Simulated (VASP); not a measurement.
# CdPt (P4/mmm) in VASP: further runs

CdPt is run at these levels: PBEsol; tasks: single point.

Program: VASP 6.6.1. These are calculated values, not measurements. Logs are shortened: lines on timing, memory, paths and dates and some standing lists are left out, and cuts for length are marked.

### Step 1. The cell of the first run

It takes space group P4/mmm (No. 123, tetragonal). The conventional cell has a = 2.912 Å, b = 2.912 Å, c = 3.816 Å, α = 90.00°, β = 90.00°, γ = 90.00°. Cd (site symmetry 4/mmm) has 8 Pt at 2.81 Å and 6 Cd at 2.91 to 3.82 Å within 3.9 Å. Pt (site symmetry 4/mmm) has 8 Cd at 2.81 Å and 6 Pt at 2.91 to 3.82 Å within 3.9 Å.

### Step 2. Single point, PBEsol

INCAR reads:

```
PREC = Accurate ; ENCUT = 630
EDIFF = 1E-6 ; ISMEAR = -1
SIGMA = 0.15 ; LREAL = False
LASPH = True ; NELM = 120
ALGO = Normal ; ISIF = 2
LWAVE = False ; LCHARG = False
GGA = PS ; NBANDS = 26
GGA_COMPAT = False
```

KPOINTS reads:

```
Automatic mesh
0
Gamma
  10 10 8
```

POSCAR reads:

```
CdPt
1.0
    2.9123385370      0.0000000000      0.0000000000
    0.0000000000      2.9123385370      0.0000000000
    0.0000000000      0.0000000000      3.8158238085
Cd Pt
1 1
Direct
    0.0000000000      0.0000000000      0.0000000000
    0.5000000000      0.5000000000      0.5000000000
```

Potentials or basis: VASP PAW PBE potentials, release 64 (Cd_sv_GW, Pt_sv_GW).

The run is started by

```sh
$ cat potpaw_PBE.64/Cd_sv_GW/POTCAR potpaw_PBE.64/Pt_sv_GW/POTCAR > POTCAR
$ mpirun -np 1 vasp_std > vasp.out
```

OUTCAR:

```text
PREC = Accurate
   ENCUT = 630
   EDIFF = 1E-6
   ISMEAR = -1
   LREAL = False
   LASPH = True
   NELM = 120
   ISIF = 2
   GGA = PS

 ion  position               nearest neighbor table
   1  0.000  0.000  0.000-   2 2.81   2 2.81   2 2.81   2 2.81   2 2.81   2 2.81   2 2.81   2 2.81

   2  0.500  0.500  0.500-   1 2.81   1 2.81   1 2.81   1 2.81   1 2.81   1 2.81   1 2.81   1 2.81

  LATTYP: Found a simple tetragonal cell.
 ALAT       =     2.9123385370
 C/A-ratio  =     1.3102267336

  Lattice vectors:

 A1 = (   2.9123385370,   0.0000000000,   0.0000000000)
 A2 = (   0.0000000000,   2.9123385370,   0.0000000000)
 A3 = (   0.0000000000,   0.0000000000,   3.8158238085)

Analysis of symmetry for initial positions (statically):
=====================================================================
 Subroutine PRICEL returns:
 Original cell was already a primitive cell.

 Routine SETGRP: Setting up the symmetry group for a
 simple tetragonal supercell.

 Subroutine GETGRP returns: Found 16 space group operations
 (whereof 16 operations were pure point group operations)
 out of a pool of 16 trial point group operations.

The static configuration has the point symmetry D_4h.

Analysis of symmetry for dynamics (positions and initial velocities):
=====================================================================
 Subroutine PRICEL returns:
 Original cell was already a primitive cell.

 Routine SETGRP: Setting up the symmetry group for a
 simple tetragonal supercell.

 Subroutine GETGRP returns: Found 16 space group operations
 (whereof 16 operations were pure point group operations)
 out of a pool of 16 trial point group operations.

The dynamic configuration has the point symmetry D_4h.

 Subroutine INISYM returns: Found 16 space group operations
 (whereof 16 operations are pure point group operations),
 and found     1 'primitive' translations

----------------------------------------------------------------------------------------

                                     Primitive cell

  volume of cell :      32.3647

  direct lattice vectors                    reciprocal lattice vectors
     2.912338537  0.000000000  0.000000000     0.343366675  0.000000000  0.000000000
     0.000000000  2.912338537  0.000000000     0.000000000  0.343366675  0.000000000
     0.000000000  0.000000000  3.815823808     0.000000000  0.000000000  0.262066607

  length of vectors
     2.912338537  2.912338537  3.815823808     0.343366675  0.343366675  0.262066607

  position of ions in fractional coordinates (direct lattice)
     0.000000000  0.000000000  0.000000000
     0.500000000  0.500000000  0.500000000

  ion indices of the primitive-cell ions
   primitive index   ion index
                 1           1
                 2           2

----------------------------------------------------------------------------------------

 KPOINTS: Automatic mesh

Automatic generation of k-mesh.
 Grid dimensions read from file:
 generate k-points for:   10   10    8

 Generating k-lattice:

  Cartesian coordinates                     Fractional coordinates (reciprocal lattice)
     0.034336668  0.000000000  0.000000000     0.100000000  0.000000000  0.000000000
     0.000000000  0.034336668  0.000000000     0.000000000  0.100000000  0.000000000
     0.000000000  0.000000000  0.032758326     0.000000000  0.000000000  0.125000000

  Length of vectors
     0.034336668  0.034336668  0.032758326

  Shift w.r.t. Gamma in fractional coordinates (k-lattice)
     0.000000000  0.000000000  0.000000000

 Subroutine IBZKPT returns following result:
 ===========================================

 Found    105 irreducible k-points:

 Following reciprocal coordinates:
            Coordinates               Weight
  0.000000  0.000000  0.000000      1.000000
  0.100000  0.000000  0.000000      4.000000
  0.200000  0.000000  0.000000      4.000000
  0.300000  0.000000  0.000000      4.000000
  0.400000  0.000000  0.000000      4.000000
  0.500000  0.000000  0.000000      2.000000
[... 16 lines left out ...]
  0.100000  0.000000  0.125000      8.000000
  0.200000  0.000000  0.125000      8.000000
 [... further k-points ...]
   k-points           NKPTS =    105   k-points in BZ     NKDIM =    105   number of bands    NBANDS=     26
   number of dos      NEDOS =    301   number of ions     NIONS =      2
   total plane-waves  NPLWV =  18432
   dimension x,y,z NGX =    24 NGY =   24 NGZ =   32
   dimension x,y,z NGXF=    48 NGYF=   48 NGZF=   64
   ions per type =               1   1
   NGX,Y,Z   is equivalent  to a cutoff of  13.70, 13.70, 13.94 a.u.
   NGXF,Y,Z  is equivalent  to a cutoff of  27.40, 27.40, 27.88 a.u.
 SYSTEM =  unknown system
   PREC   = accura    normal or accurate (medium, high low for compatibility)
   ISTART =      0    job   : 0-new  1-cont  2-samecut
   ICHARG =      2    charge: 1-file 2-atom 10-const
   ISPIN  =      1    spin polarized calculation?
   LNONCOLLINEAR =      F non collinear calculations
   LSORBIT =      F    spin-orbit coupling
   LASPH  =      T    aspherical Exc in radial PAW
   ENCUT  =  630.0 eV  46.30 Ry    6.80 a.u.   5.96  5.96  7.81*2*pi/ulx,y,z
   NELM   =    120;   NELMIN=  2; NELMDL= -5     # of ELM steps
   EDIFF  = 0.1E-05   stopping-criterion for ELM
   LREAL  =      F    real-space projection
   EDIFFG = 0.1E-04   stopping-criterion for IOM
   NSW    =      0    number of steps for IOM
   IBRION =     -1    ionic relax: 0-MD 1-quasi-New 2-CG
   NFREE  =      0    steps in history (QN), initial steepest desc. (CG)
   ISIF   =      2    stress and relaxation
   ISYM   =      2    0-nonsym 1-usesym 2-fastsym
   POTIM  = 0.5000    time-step for ionic-motion
   TEBEG  =    0.0;   TEEND  =   0.0 temperature during run
   PSTRESS=    0.0 pullay stress
   NELECT =      38.0000    total number of electrons
   NUPDOWN=      -1.0000    fix difference up-down
   EMIN   =  10.00;   EMAX   =-10.00  energy-range for DOS
   EFERMI =   0.00;   METHOD = LEGACY
   ISMEAR =    -1;   SIGMA  =   0.15  broadening in eV -4-tet -1-fermi 0-gaus
   EFERMI_NEDOS =   21; number of points for ismear=-14 and -15
   IALGO  =     38    algorithm
   IMIX   =      4    mixing-type and parameters
     AMIX     =   0.40;   BMIX     =  1.00
     AMIX_MAG =   1.60;   BMIX_MAG =  1.00
  volume/ion in A,a.u.               =      16.18       109.20
  Fermi-wavevector in a.u.,A,eV,Ry     =   1.727078  3.263705 40.583449  2.982799
  Thomas-Fermi vector in A             =   2.802270
   LORBIT       =      0    0 simple, 1 ext, 2 COOP (PROOUT), +10 PAW based schemes
   GGA     = PS    functional components
   LHFCALC =     F    Hartree Fock is set to
   AEXX    =    0.0000 exact exchange contribution
   IVDW    =     0    specifies the selected vdW correction
   LEPSILON=     F    determine dielectric tensor
   LRPA    =     F    only Hartree local field effects (RPA)
 non-spin polarized calculation
  energy-cutoff  :      630.00
  volume of cell :       32.36
 maximum number of plane-waves:      1188
 NGX is ok and might be reduce to    24
   NGX = 11   NGY = 11   NGZ = 15

 number of electron      37.9999997 magnetization

 Free energy of the ion-electron system (eV)
  ---------------------------------------------------
  ext. energy  EPLUGINS =         0.00000000
  ---------------------------------------------------
  free energy    TOTEN  =        -8.88306814 eV

  energy without entropy =       -8.84406956  energy(sigma->0) =       -8.86356885

 E-fermi :   9.1364     XC(G=0): -13.4816

 val. band max:        9.1291230443   @ k =   0.3000   0.2000   0.5000
 cond. band min:       9.1546826941   @ k =   0.5000   0.2000   0.2500
 fundamental gap:      0.0255596498
 Fermi energy:         9.1364123384

 k-point     1 :       0.0000    0.0000    0.0000
  band No.  band energies     occupation
      1     -93.2694      2.00000
      2     -89.0353      2.00000
      3     -54.3479      2.00000
      4     -54.3479      2.00000
      5     -54.3101      2.00000
      6     -43.1748      2.00000
[... 18 lines left out ...]
     25      25.2936      0.00000
     26      25.6785      0.00000

 k-point     2 :       0.1000    0.0000    0.0000
  band No.  band energies     occupation
      1     -93.2691      2.00000
      2     -89.0346      2.00000
      3     -54.3526      2.00000
      4     -54.3475      2.00000
      5     -54.3096      2.00000
      6     -43.1737      2.00000
[... 18 lines left out ...]
     25      25.0723      0.00000
     26      26.8997      0.00000

 k-point     3 :       0.2000    0.0000    0.0000
  band No.  band energies     occupation
      1     -93.2683      2.00000
      2     -89.0331      2.00000
      3     -54.3648      2.00000
      4     -54.3465      2.00000
      5     -54.3084      2.00000
      6     -43.1707      2.00000
[... 18 lines left out ...]
     25      24.4123      0.00000
     26      26.1950      0.00000

 k-point     4 :       0.3000    0.0000    0.0000
  band No.  band energies     occupation
      1     -93.2674      2.00000
      2     -89.0315      2.00000
      3     -54.3800      2.00000
      4     -54.3453      2.00000
      5     -54.3069      2.00000
      6     -43.1697      2.00000
[... 18 lines left out ...]
     25      23.5819      0.00000
     26      25.6652      0.00000
[... 496 lines left out ...]
      1     -93.2694      2.00000
      2     -89.0351      2.00000
      3     -54.3479      2.00000
      4     -54.3479      2.00000
      5     -54.3101      2.00000
      6     -43.1758      2.00000
[... 18 lines left out ...]
     25      25.1295      0.00000
     26      26.0208      0.00000

 k-point    23 :       0.1000    0.0000    0.1250
  band No.  band energies     occupation
      1     -93.2691      2.00000
      2     -89.0346      2.00000
      3     -54.3525      2.00000
      4     -54.3475      2.00000
      5     -54.3096      2.00000
      6     -43.1746      2.00000
[... 18 lines left out ...]
     25      25.3175      0.00000
     26      25.9207      0.00000

 k-point    24 :       0.2000    0.0000    0.1250
  band No.  band energies     occupation
      1     -93.2683      2.00000
      2     -89.0331      2.00000
      3     -54.3648      2.00000
      4     -54.3465      2.00000
      5     -54.3085      2.00000
      6     -43.1715      2.00000
[... 18 lines left out ...]
     25      24.9482      0.00000
     26      25.3847      0.00000

 [... further k-points ...]

------------------------ aborting loop because EDIFF is reached ----------------------------------------

  FORCE on cell =-STRESS in cart. coord.  units (eV):
  Direction    XX          YY          ZZ          XY          YZ          ZX
  --------------------------------------------------------------------------------------
  -------------------------------------------------------------------------------------
  Total        0.9298568      0.9298568      0.9256423      0.0000000      0.0000000      0.0000000
  in kB       46.0314454     46.0314454     45.8228121      0.0000000      0.0000000      0.0000000
  external PRESSURE =      45.9619010 kB  Pullay stress =       0.0000000 kB

 VOLUME and BASIS-vectors are now :
 -----------------------------------------------------------------------------
  energy-cutoff  :      630.00
  volume of cell :       32.36
      direct lattice vectors                 reciprocal lattice vectors
     2.912338537  0.000000000  0.000000000     0.343366675  0.000000000  0.000000000
     0.000000000  2.912338537  0.000000000     0.000000000  0.343366675  0.000000000
     0.000000000  0.000000000  3.815823808     0.000000000  0.000000000  0.262066607

 POSITION                                       TOTAL-FORCE (eV/Angst)
 -----------------------------------------------------------------------------------
      0.00000      0.00000      0.00000         0.000000      0.000000      0.000000
      1.45617      1.45617      1.90791         0.000000      0.000000      0.000000
 -----------------------------------------------------------------------------------
    total drift:                                0.000000      0.000000     -0.000000

  FREE ENERGIE OF THE ION-ELECTRON SYSTEM (eV)
  ---------------------------------------------------
  free  energy   TOTEN  =        -8.8830681394 eV

  energy  without entropy=       -8.8440695584  energy(sigma->0) =       -8.86356885
```

It took 70 s on 1 thread of Intel Xeon Platinum 8259CL at 2.50GHz (Skylake/Cascade Lake), shared host; peak memory 0.27 GiB.

Results:

```yaml
Free_energy: -8.8831 eV
Pressure: 4.6 GPa
Band_gap_on_the_k_mesh: zero (bands 19 and 20 overlap by 5.74 eV)
```

Caveat: the cell stands under pressure; the PAW data sets were made with another functional, which shifts forces and pressure a little; spin-orbit coupling is left out, which moves the levels of the heavy elements.

### Step 3. Single point, PBEsol

This run uses another cell than the first one, of 16.64 Å³/atom.

INCAR reads:

```
SYSTEM = CdPt
  PREC = Accurate
  ENCUT = 630
  EDIFF = 1E-6
  ISMEAR = -1
  SIGMA = 0.15
  LREAL = .False.
  LASPH = .True.
  NELM = 120
  ALGO = Normal
  ISIF = 2
  LWAVE = .False.
  LCHARG = .False.
  GGA = PS
  NBANDS = 26
  GGA_COMPAT = .False.
```

KPOINTS reads:

```
Automatic mesh
0
Gamma
  10 10 8
  0 0 0
```

POSCAR reads:

```
CdPt
1.0
    2.9401140526      0.0000000000      0.0000000000
    0.0000000000      2.9401140526      0.0000000000
    0.0000000000      0.0000000000      3.8490753004
Cd Pt
1 1
Direct
    0.0000000000      0.0000000000      0.0000000000
    0.5000000000      0.5000000000      0.5000000000
```

Potentials or basis: VASP PAW PBE potentials, release 64 (Cd_sv_GW, Pt_sv_GW).

The run is started by

```sh
$ cat potpaw_PBE.64/Cd_sv_GW/POTCAR potpaw_PBE.64/Pt_sv_GW/POTCAR > POTCAR
$ mpirun -np 1 vasp_std > vasp.out
```

OUTCAR:

```text
SYSTEM = CdPt
   PREC = Accurate
   ENCUT = 630
   EDIFF = 1E-6
   ISMEAR = -1
   LREAL = .False.
   LASPH = .True.
   NELM = 120
   ISIF = 2
   GGA = PS

 ion  position               nearest neighbor table
   1  0.000  0.000  0.000-   2 2.83   2 2.83   2 2.83   2 2.83   2 2.83   2 2.83   2 2.83   2 2.83

   2  0.500  0.500  0.500-   1 2.83   1 2.83   1 2.83   1 2.83   1 2.83   1 2.83   1 2.83   1 2.83

  LATTYP: Found a simple tetragonal cell.
 ALAT       =     2.9401140526
 C/A-ratio  =     1.3091584991

  Lattice vectors:

 A1 = (   2.9401140526,   0.0000000000,   0.0000000000)
 A2 = (   0.0000000000,   2.9401140526,   0.0000000000)
 A3 = (   0.0000000000,   0.0000000000,   3.8490753004)

Analysis of symmetry for initial positions (statically):
=====================================================================
 Subroutine PRICEL returns:
 Original cell was already a primitive cell.

 Routine SETGRP: Setting up the symmetry group for a
 simple tetragonal supercell.

 Subroutine GETGRP returns: Found 16 space group operations
 (whereof 16 operations were pure point group operations)
[... 159 lines left out ...]
  free energy    TOTEN  =        -8.89722267 eV

  energy without entropy =       -8.85685832  energy(sigma->0) =       -8.87704050

 E-fermi :   8.7219     XC(G=0): -13.3062

 val. band max:        8.7066176158   @ k =   0.3000   0.2000   0.5000
 cond. band min:       8.7255420518   @ k =   0.5000   0.1000   0.5000
 fundamental gap:      0.0189244360
 Fermi energy:         8.7218859238

 k-point     1 :       0.0000    0.0000    0.0000
  band No.  band energies     occupation
      1     -93.6150      2.00000
      2     -89.3782      2.00000
      3     -54.6945      2.00000
      4     -54.6945      2.00000
      5     -54.6545      2.00000
      6     -43.5105      2.00000
[... 685 lines left out ...]
     25      24.4782      0.00000
     26      24.6983      0.00000

 [... further k-points ...]

------------------------ aborting loop because EDIFF is reached ----------------------------------------

  FORCE on cell =-STRESS in cart. coord.  units (eV):
  Direction    XX          YY          ZZ          XY          YZ          ZX
  --------------------------------------------------------------------------------------
  -------------------------------------------------------------------------------------
  Total       -0.0846714     -0.0846714     -0.0902320      0.0000000      0.0000000      0.0000000
  in kB       -4.0772043     -4.0772043     -4.3449638      0.0000000      0.0000000      0.0000000
  external PRESSURE =      -4.1664575 kB  Pullay stress =       0.0000000 kB

 VOLUME and BASIS-vectors are now :
 -----------------------------------------------------------------------------
  energy-cutoff  :      630.00
  volume of cell :       33.27
      direct lattice vectors                 reciprocal lattice vectors
     2.940114053  0.000000000  0.000000000     0.340122860  0.000000000  0.000000000
     0.000000000  2.940114053  0.000000000     0.000000000  0.340122860  0.000000000
     0.000000000  0.000000000  3.849075300     0.000000000  0.000000000  0.259802660

 POSITION                                       TOTAL-FORCE (eV/Angst)
 -----------------------------------------------------------------------------------
      0.00000      0.00000      0.00000         0.000000      0.000000      0.000000
      1.47006      1.47006      1.92454         0.000000      0.000000      0.000000
 -----------------------------------------------------------------------------------
    total drift:                                0.000000      0.000000     -0.000000

  FREE ENERGIE OF THE ION-ELECTRON SYSTEM (eV)
  ---------------------------------------------------
  free  energy   TOTEN  =        -8.8972226740 eV

  energy  without entropy=       -8.8568583237  energy(sigma->0) =       -8.87704050
```

OSZICAR:

```text
N       E                     dE             d eps       ncg     rms          rms(c)
DAV:   1     0.865951038306E+03    0.86595E+03   -0.26157E+04  5710   0.240E+03
DAV:   2     0.616455277122E+02   -0.80431E+03   -0.76997E+03  5606   0.809E+02
DAV:   3    -0.812290644913E+01   -0.69768E+02   -0.67990E+02  8334   0.278E+02
DAV:   4    -0.101491003160E+02   -0.20262E+01   -0.20156E+01  7740   0.478E+01
DAV:   5    -0.101912528418E+02   -0.42153E-01   -0.42144E-01  7552   0.682E+00    0.742E+01
DAV:   6    -0.899170765544E+01    0.11995E+01   -0.58591E+00  6956   0.174E+01    0.346E+01
DAV:   7    -0.896052957260E+01    0.31178E-01   -0.11321E+00  7942   0.201E+01    0.176E+01
DAV:   8    -0.889833696371E+01    0.62193E-01   -0.26321E-01  7690   0.864E+00    0.172E+00
DAV:   9    -0.889772431065E+01    0.61265E-03   -0.14155E-02  7620   0.207E+00    0.921E-01
DAV:  10    -0.889754274983E+01    0.18156E-03   -0.34425E-04  7536   0.247E-01    0.735E-01
DAV:  11    -0.889722686736E+01    0.31588E-03   -0.60730E-04  7074   0.444E-01    0.281E-01
DAV:  12    -0.889722411655E+01    0.27508E-05   -0.21267E-05  8186   0.543E-02    0.417E-02
DAV:  13    -0.889722274697E+01    0.13696E-05   -0.32577E-06  5410   0.423E-02    0.571E-02
DAV:  14    -0.889722267400E+01    0.72968E-07   -0.55563E-07  3430   0.981E-03
   1 F= -.88972227E+01 E0= -.88770405E+01  d E =-.403644E-01
```

Run time: 45 s. Hardware: 1 thread of Intel Xeon 6975P-C (Granite Rapids), shared host; peak memory 0.27 GiB.

Results:

```yaml
Free_energy: -8.8972 eV
Pressure: -0.4 GPa
Band_gap_on_the_k_mesh: zero (bands 19 and 20 overlap by 5.55 eV)
```

Levels at points of the mesh, in eV from the Fermi level:
| k point | band 17 | band 18 | band 19 | band 20 | band 21 | band 22 |
| --- | --- | --- | --- | --- | --- | --- |
| (0.00, 0.00, 0.00) | -1.35 | -1.35 | -0.81 | 1.54 | 7.36 | 8.75 |
| (0.50, 0.00, 0.00) | -3.25 | -2.28 | -1.59 | 1.04 | 8.79 | 9.00 |
| (0.50, 0.50, 0.00) | -1.94 | 0.09 | 0.09 | 0.16 | 4.98 | 6.13 |
| (0.00, 0.00, 0.50) | -2.36 | -2.09 | -2.09 | -0.90 | 13.74 | 13.74 |
| (0.50, 0.00, 0.50) | -1.75 | -1.33 | -1.29 | -1.05 | 2.78 | 3.93 |
| (0.50, 0.50, 0.50) | -1.61 | 0.16 | 4.05 | 5.29 | 5.29 | 5.55 |

Caveat: the PAW data sets were made with another functional, which shifts forces and pressure a little; spin-orbit coupling is left out, which moves the levels of the heavy elements.

The gap in the log of VASP goes by the Fermi energy; the results here count the filled bands.